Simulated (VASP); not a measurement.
# YIn (Pm-3m) in VASP: a series of runs

The runs below take YIn through single point, relaxation of cell and atoms, with PBEsol.

Everything below comes from runs of VASP 6.6.1. Logs are shortened: lines on timing, memory, paths and dates and some standing lists are left out, and cuts for length are marked.

**1. The cell of the first run**

The structure is cubic, space group Pm-3m (No. 221). The conventional cell has a = 3.706 Å, b = 3.706 Å, c = 3.706 Å, α = 90.00°, β = 90.00°, γ = 90.00°. Y (site symmetry m-3m) has 8 In at 3.21 Å and 6 Y at 3.71 Å within 4.2 Å. Within 4.2 Å of In (site symmetry m-3m) lie 8 Y at 3.21 Å and 6 In at 3.71 Å.

**2. Single point, PBEsol**

Contents of INCAR:

```
ALGO = Normal
EDIFF = 1E-7
ENCUT = 520
GGA = PS
ISIF = 2
ISMEAR = 0
LASPH = True
LCHARG = False
LREAL = False
LWAVE = False
NBANDS = 19
NELM = 100
PREC = Accurate
SIGMA = 0.1
```

Contents of KPOINTS:

```
k-points
0
Gamma
  12 12 12
```

Contents of POSCAR:

```
YIn
1.0
    3.7061015945      0.0000000000      0.0000000000
    0.0000000000      3.7061015945      0.0000000000
    0.0000000000      0.0000000000      3.7061015945
Y In
1 1
Direct
    0.5000000000      0.5000000000      0.5000000000
    0.0000000000      0.0000000000      0.0000000000
```

Potentials or basis: VASP PAW PBE potentials, release 64 (Y_sv, In_d).

Launch:

```sh
cat potpaw_PBE.64/Y_sv/POTCAR potpaw_PBE.64/In_d/POTCAR > POTCAR
mpirun -np 1 vasp_std > vasp.out
```

OUTCAR:

```text
EDIFF = 1E-7
   ENCUT = 520
   GGA = PS
   ISIF = 2
   ISMEAR = 0
   LASPH = True
   LREAL = False
   NELM = 100
   PREC = Accurate

 ion  position               nearest neighbor table
   1  0.500  0.500  0.500-   2 3.21   2 3.21   2 3.21   2 3.21   2 3.21   2 3.21   2 3.21   2 3.21

   2  0.000  0.000  0.000-   1 3.21   1 3.21   1 3.21   1 3.21   1 3.21   1 3.21   1 3.21   1 3.21

  LATTYP: Found a simple cubic cell.
 ALAT       =     3.7061015945

  Lattice vectors:

 A1 = (   3.7061015945,   0.0000000000,   0.0000000000)
 A2 = (   0.0000000000,   3.7061015945,   0.0000000000)
 A3 = (   0.0000000000,   0.0000000000,   3.7061015945)

Analysis of symmetry for initial positions (statically):
=====================================================================
 Subroutine PRICEL returns:
 Original cell was already a primitive cell.

 Routine SETGRP: Setting up the symmetry group for a
 simple cubic supercell.

 Subroutine GETGRP returns: Found 48 space group operations
 (whereof 48 operations were pure point group operations)
 out of a pool of 48 trial point group operations.

The static configuration has the point symmetry O_h .

Analysis of symmetry for dynamics (positions and initial velocities):
=====================================================================
 Subroutine PRICEL returns:
 Original cell was already a primitive cell.

 Routine SETGRP: Setting up the symmetry group for a
 simple cubic supercell.

 Subroutine GETGRP returns: Found 48 space group operations
 (whereof 48 operations were pure point group operations)
 out of a pool of 48 trial point group operations.

The dynamic configuration has the point symmetry O_h .

 Subroutine INISYM returns: Found 48 space group operations
 (whereof 48 operations are pure point group operations),
 and found     1 'primitive' translations

----------------------------------------------------------------------------------------

                                     Primitive cell

  volume of cell :      50.9040

  direct lattice vectors                    reciprocal lattice vectors
     3.706101595  0.000000000  0.000000000     0.269825307  0.000000000  0.000000000
     0.000000000  3.706101595  0.000000000     0.000000000  0.269825307  0.000000000
     0.000000000  0.000000000  3.706101595     0.000000000  0.000000000  0.269825307

  length of vectors
     3.706101595  3.706101595  3.706101595     0.269825307  0.269825307  0.269825307

  position of ions in fractional coordinates (direct lattice)
     0.500000000  0.500000000  0.500000000
     0.000000000  0.000000000  0.000000000

  ion indices of the primitive-cell ions
   primitive index   ion index
                 1           1
                 2           2

----------------------------------------------------------------------------------------

 KPOINTS: k-points

Automatic generation of k-mesh.
 Grid dimensions read from file:
 generate k-points for:   12   12   12

 Generating k-lattice:

  Cartesian coordinates                     Fractional coordinates (reciprocal lattice)
     0.022485442  0.000000000  0.000000000     0.083333333  0.000000000  0.000000000
     0.000000000  0.022485442  0.000000000     0.000000000  0.083333333  0.000000000
     0.000000000  0.000000000  0.022485442     0.000000000  0.000000000  0.083333333

  Length of vectors
     0.022485442  0.022485442  0.022485442

  Shift w.r.t. Gamma in fractional coordinates (k-lattice)
     0.000000000  0.000000000  0.000000000

 Subroutine IBZKPT returns following result:
 ===========================================

 Found     84 irreducible k-points:

 Following reciprocal coordinates:
            Coordinates               Weight
  0.000000  0.000000  0.000000      1.000000
  0.083333  0.000000  0.000000      6.000000
  0.166667  0.000000  0.000000      6.000000
  0.250000  0.000000  0.000000      6.000000
  0.333333  0.000000  0.000000      6.000000
  0.416667  0.000000  0.000000      6.000000
[... 16 lines left out ...]
  0.333333  0.333333  0.000000     12.000000
  0.416667  0.333333  0.000000     24.000000
 [... further k-points ...]
   k-points           NKPTS =     84   k-points in BZ     NKDIM =     84   number of bands    NBANDS=     19
   number of dos      NEDOS =    301   number of ions     NIONS =      2
   total plane-waves  NPLWV =  21952
   dimension x,y,z NGX =    28 NGY =   28 NGZ =   28
   dimension x,y,z NGXF=    56 NGYF=   56 NGZF=   56
   ions per type =               1   1
   NGX,Y,Z   is equivalent  to a cutoff of  12.56, 12.56, 12.56 a.u.
   NGXF,Y,Z  is equivalent  to a cutoff of  25.12, 25.12, 25.12 a.u.
 SYSTEM =  unknown system
   PREC   = accura    normal or accurate (medium, high low for compatibility)
   ISTART =      0    job   : 0-new  1-cont  2-samecut
   ICHARG =      2    charge: 1-file 2-atom 10-const
   ISPIN  =      1    spin polarized calculation?
   LNONCOLLINEAR =      F non collinear calculations
   LSORBIT =      F    spin-orbit coupling
   LASPH  =      T    aspherical Exc in radial PAW
   ENCUT  =  520.0 eV  38.22 Ry    6.18 a.u.   6.89  6.89  6.89*2*pi/ulx,y,z
   NELM   =    100;   NELMIN=  2; NELMDL= -5     # of ELM steps
   EDIFF  = 0.1E-06   stopping-criterion for ELM
   LREAL  =      F    real-space projection
   EDIFFG = 0.1E-05   stopping-criterion for IOM
   NSW    =      0    number of steps for IOM
   IBRION =     -1    ionic relax: 0-MD 1-quasi-New 2-CG
   NFREE  =      0    steps in history (QN), initial steepest desc. (CG)
   ISIF   =      2    stress and relaxation
   ISYM   =      2    0-nonsym 1-usesym 2-fastsym
   POTIM  = 0.5000    time-step for ionic-motion
   TEBEG  =    0.0;   TEEND  =   0.0 temperature during run
   PSTRESS=    0.0 pullay stress
   NELECT =      24.0000    total number of electrons
   NUPDOWN=      -1.0000    fix difference up-down
   EMIN   =  10.00;   EMAX   =-10.00  energy-range for DOS
   EFERMI =   0.00;   METHOD = LEGACY
   ISMEAR =     0;   SIGMA  =   0.10  broadening in eV -4-tet -1-fermi 0-gaus
   EFERMI_NEDOS =   21; number of points for ismear=-14 and -15
   IALGO  =     38    algorithm
   IMIX   =      4    mixing-type and parameters
     AMIX     =   0.40;   BMIX     =  1.00
     AMIX_MAG =   1.60;   BMIX_MAG =  1.00
  volume/ion in A,a.u.               =      25.45       171.76
  Fermi-wavevector in a.u.,A,eV,Ry     =   1.274172  2.407835 22.089239  1.623513
  Thomas-Fermi vector in A             =   2.406954
   LORBIT       =      0    0 simple, 1 ext, 2 COOP (PROOUT), +10 PAW based schemes
   GGA     = PS    functional components
   LHFCALC =     F    Hartree Fock is set to
   AEXX    =    0.0000 exact exchange contribution
   IVDW    =     0    specifies the selected vdW correction
   LEPSILON=     F    determine dielectric tensor
   LRPA    =     F    only Hartree local field effects (RPA)
 non-spin polarized calculation
 Gauss-broadening in eV      SIGMA  =   0.10
  energy-cutoff  :      520.00
  volume of cell :       50.90
 maximum number of plane-waves:      1406
 NGX is ok and might be reduce to    28
   NGX = 13   NGY = 13   NGZ = 13

 number of electron      24.0000019 magnetization

 Free energy of the ion-electron system (eV)
  ---------------------------------------------------
  ext. energy  EPLUGINS =         0.00000000
  ---------------------------------------------------
  free energy    TOTEN  =       -10.91971133 eV

  energy without entropy =      -10.91467336  energy(sigma->0) =      -10.91719235

 E-fermi :   6.2001     XC(G=0): -10.5783

 val. band max:        6.1582186734   @ k =   0.5000   0.4167   0.0000
 cond. band min:       6.2380483085   @ k =   0.4167   0.0000   0.0000
 fundamental gap:      0.0798296351
 Fermi energy:         6.2000759084

 k-point     1 :       0.0000    0.0000    0.0000
  band No.  band energies     occupation
      1     -36.5598      2.00000
      2     -16.5014      2.00000
      3     -16.5014      2.00000
      4     -16.5014      2.00000
      5      -8.1949      2.00000
      6      -8.1949      2.00000
[... 11 lines left out ...]
     18       9.8142      0.00000
     19      13.2377      0.00000

 k-point     2 :       0.0833    0.0000    0.0000
  band No.  band energies     occupation
      1     -36.5587      2.00000
      2     -16.5192      2.00000
      3     -16.5002      2.00000
      4     -16.5002      2.00000
      5      -8.1937      2.00000
      6      -8.1846      2.00000
[... 11 lines left out ...]
     18      10.4115      0.00000
     19      13.6537      0.00000

 k-point     3 :       0.1667    0.0000    0.0000
  band No.  band energies     occupation
      1     -36.5559      2.00000
      2     -16.5675      2.00000
      3     -16.4970      2.00000
      4     -16.4970      2.00000
      5      -8.1905      2.00000
      6      -8.1564      2.00000
[... 11 lines left out ...]
     18      11.2576      0.00000
     19      14.3563      0.00000

 k-point     4 :       0.2500    0.0000    0.0000
  band No.  band energies     occupation
      1     -36.5519      2.00000
      2     -16.6326      2.00000
      3     -16.4927      2.00000
      4     -16.4927      2.00000
      5      -8.1861      2.00000
      6      -8.1179      2.00000
[... 11 lines left out ...]
     18      12.1666      0.00000
     19      14.1754      0.00000

 k-point     5 :       0.3333    0.0000    0.0000
  band No.  band energies     occupation
      1     -36.5480      2.00000
      2     -16.6967      2.00000
      3     -16.4883      2.00000
      4     -16.4883      2.00000
      5      -8.1818      2.00000
      6      -8.1068      2.00000
[... 11 lines left out ...]
     18      13.1372      0.00000
     19      13.4648      0.00000
[... 334 lines left out ...]
      2     -16.7215      2.00000
      3     -16.6029      2.00000
      4     -16.4715      2.00000
      5      -8.1568      2.00000
      6      -8.1378      2.00000
[... 11 lines left out ...]
     18      12.9934      0.00000
     19      13.5575      0.00000

 k-point    22 :       0.5000    0.2500    0.0000
  band No.  band energies     occupation
      1     -36.5367      2.00000
      2     -16.7374      2.00000
      3     -16.6009      2.00000
      4     -16.4700      2.00000
      5      -8.1606      2.00000
      6      -8.1367      2.00000
[... 11 lines left out ...]
     18      12.3893      0.00000
     19      13.5634      0.00000

 k-point    23 :       0.3333    0.3333    0.0000
  band No.  band energies     occupation
      1     -36.5367      2.00000
      2     -16.6731      2.00000
      3     -16.6626      2.00000
      4     -16.4693      2.00000
      5      -8.1654      2.00000
      6      -8.1309      2.00000
[... 11 lines left out ...]
     18      13.0075      0.00000
     19      13.1971      0.00000

 k-point    24 :       0.4167    0.3333    0.0000
  band No.  band energies     occupation
      1     -36.5340      2.00000
      2     -16.7108      2.00000
      3     -16.6606      2.00000
      4     -16.4646      2.00000
      5      -8.1790      2.00000
      6      -8.1336      2.00000
[... 11 lines left out ...]
     18      12.4449      0.00000
     19      12.8667      0.00000

 [... further k-points ...]

------------------------ aborting loop because EDIFF is reached ----------------------------------------

  FORCE on cell =-STRESS in cart. coord.  units (eV):
  Direction    XX          YY          ZZ          XY          YZ          ZX
  --------------------------------------------------------------------------------------
  -------------------------------------------------------------------------------------
  Total       -0.0167842     -0.0167842     -0.0167842     -0.0000000      0.0000000     -0.0000000
  in kB       -0.5282753     -0.5282753     -0.5282753     -0.0000000      0.0000000     -0.0000000
  external PRESSURE =      -0.5282753 kB  Pullay stress =       0.0000000 kB

 VOLUME and BASIS-vectors are now :
 -----------------------------------------------------------------------------
  energy-cutoff  :      520.00
  volume of cell :       50.90
      direct lattice vectors                 reciprocal lattice vectors
     3.706101595  0.000000000  0.000000000     0.269825307  0.000000000  0.000000000
     0.000000000  3.706101595  0.000000000     0.000000000  0.269825307  0.000000000
     0.000000000  0.000000000  3.706101595     0.000000000  0.000000000  0.269825307

 POSITION                                       TOTAL-FORCE (eV/Angst)
 -----------------------------------------------------------------------------------
      1.85305      1.85305      1.85305         0.000000      0.000000      0.000000
      0.00000      0.00000      0.00000         0.000000      0.000000      0.000000
 -----------------------------------------------------------------------------------
    total drift:                                0.000000      0.000000      0.000000

  FREE ENERGIE OF THE ION-ELECTRON SYSTEM (eV)
  ---------------------------------------------------
  free  energy   TOTEN  =       -10.9197113339 eV

  energy  without entropy=      -10.9146733615  energy(sigma->0) =      -10.91719235
```

It took 46 s on 1 thread of AMD EPYC 7R13 (Zen 3), shared host; peak memory 0.21 GiB.

Results:

- Free energy: -10.9197 eV
- Pressure: -0.1 GPa
- Band gap on the k mesh: zero (bands 12 and 13 overlap by 2.69 eV)

Caveat: the PAW data sets were made with another functional, which shifts forces and pressure a little; spin-orbit coupling is left out, which moves the levels of the heavy elements.

**3. Relaxation of cell and atoms, PBEsol**

This run uses another cell than the first one, of 26.74 Å³/atom.

Contents of INCAR:

```
PREC = Accurate
ENCUT = 600
EDIFF = 1E-6
ISMEAR = 0
SIGMA = 0.1
LREAL = F
LASPH = T
NELM = 100
ALGO = Normal
ISIF = 3
LWAVE = F
LCHARG = F
GGA = PS
IBRION = 2
NSW = 70
EDIFFG = -0.005
```

Contents of KPOINTS:

```
Automatic mesh
0
Gamma
  12 12 12
```

Contents of POSCAR:

```
YIn
1.0
    3.7674257603      0.0000000000      0.0000000000
    0.0000000000      3.7674257603      0.0000000000
    0.0000000000      0.0000000000      3.7674257603
Y In
1 1
Direct
    0.5000000000      0.5000000000      0.5000000000
    0.0000000000      0.0000000000      0.0000000000
```

Potentials or basis: VASP PAW PBE potentials, release 64 (Y_sv, In_d).

Launch:

```sh
cat potpaw_PBE.64/Y_sv/POTCAR potpaw_PBE.64/In_d/POTCAR > POTCAR
mpirun -np 1 vasp_std > vasp.out
```

Wall time 1.9 min (1 thread of AMD EPYC 7R13 (Zen 3), shared host); peak memory 0.24 GiB.

The run converged. Its results:

```
Free energy                           : -10.9204 eV
Relaxed volume                        : 25.44 Å³/atom
Relaxed cell                          : a = 3.706 Å, b = 3.706 Å, c = 3.706 Å, α = 90.00°, β = 90.00°, γ = 90.00°
Space group after relaxing (to 0.1 Å) : Pm-3m (No. 221)
Energy gained by relaxing             : 11.9 meV/atom
Ionic steps                           : 3
Pressure after relaxing               : 0.0 GPa
Band gap on the k mesh                : zero (bands 12 and 13 overlap by 2.69 eV)
```

The path:
```tsv
step	energy change (eV)	largest force (eV/Å)	pressure (GPa)	volume (Å³)
1	0.0000	0.0000	-2.83	53.47
2	-0.0199	0.0000	1.29	49.90
3	-0.0238	0.0000	-0.01	50.89
```

Final structure:
```
CELL_PARAMETERS angstrom
3.70573 0.00000 0.00000
0.00000 3.70573 0.00000
0.00000 0.00000 3.70573
ATOMIC_POSITIONS crystal
Y 0.50000 0.50000 0.50000
In 0.00000 0.00000 0.00000
```

Levels at points of the mesh, in eV from the Fermi level:
```
           k point  band 9  band 10  band 11  band 12  band 13  band 14  band 15  band 16
(0.00, 0.00, 0.00)  -14.29    -8.24    -0.37    -0.37     3.09     3.09     3.09     3.62
(0.50, 0.00, 0.00)  -14.24    -5.76    -4.22     0.07     0.64     0.64     3.65     4.78
(0.50, 0.50, 0.00)  -14.16    -5.33    -1.48    -1.48    -0.40     2.23     2.23     4.89
(0.50, 0.50, 0.50)  -14.15    -2.62    -2.62    -2.62    -2.49     3.93     3.93     3.93
```

Caveat: the PAW data sets were made with another functional, which shifts forces and pressure a little; spin-orbit coupling is left out, which moves the levels of the heavy elements.
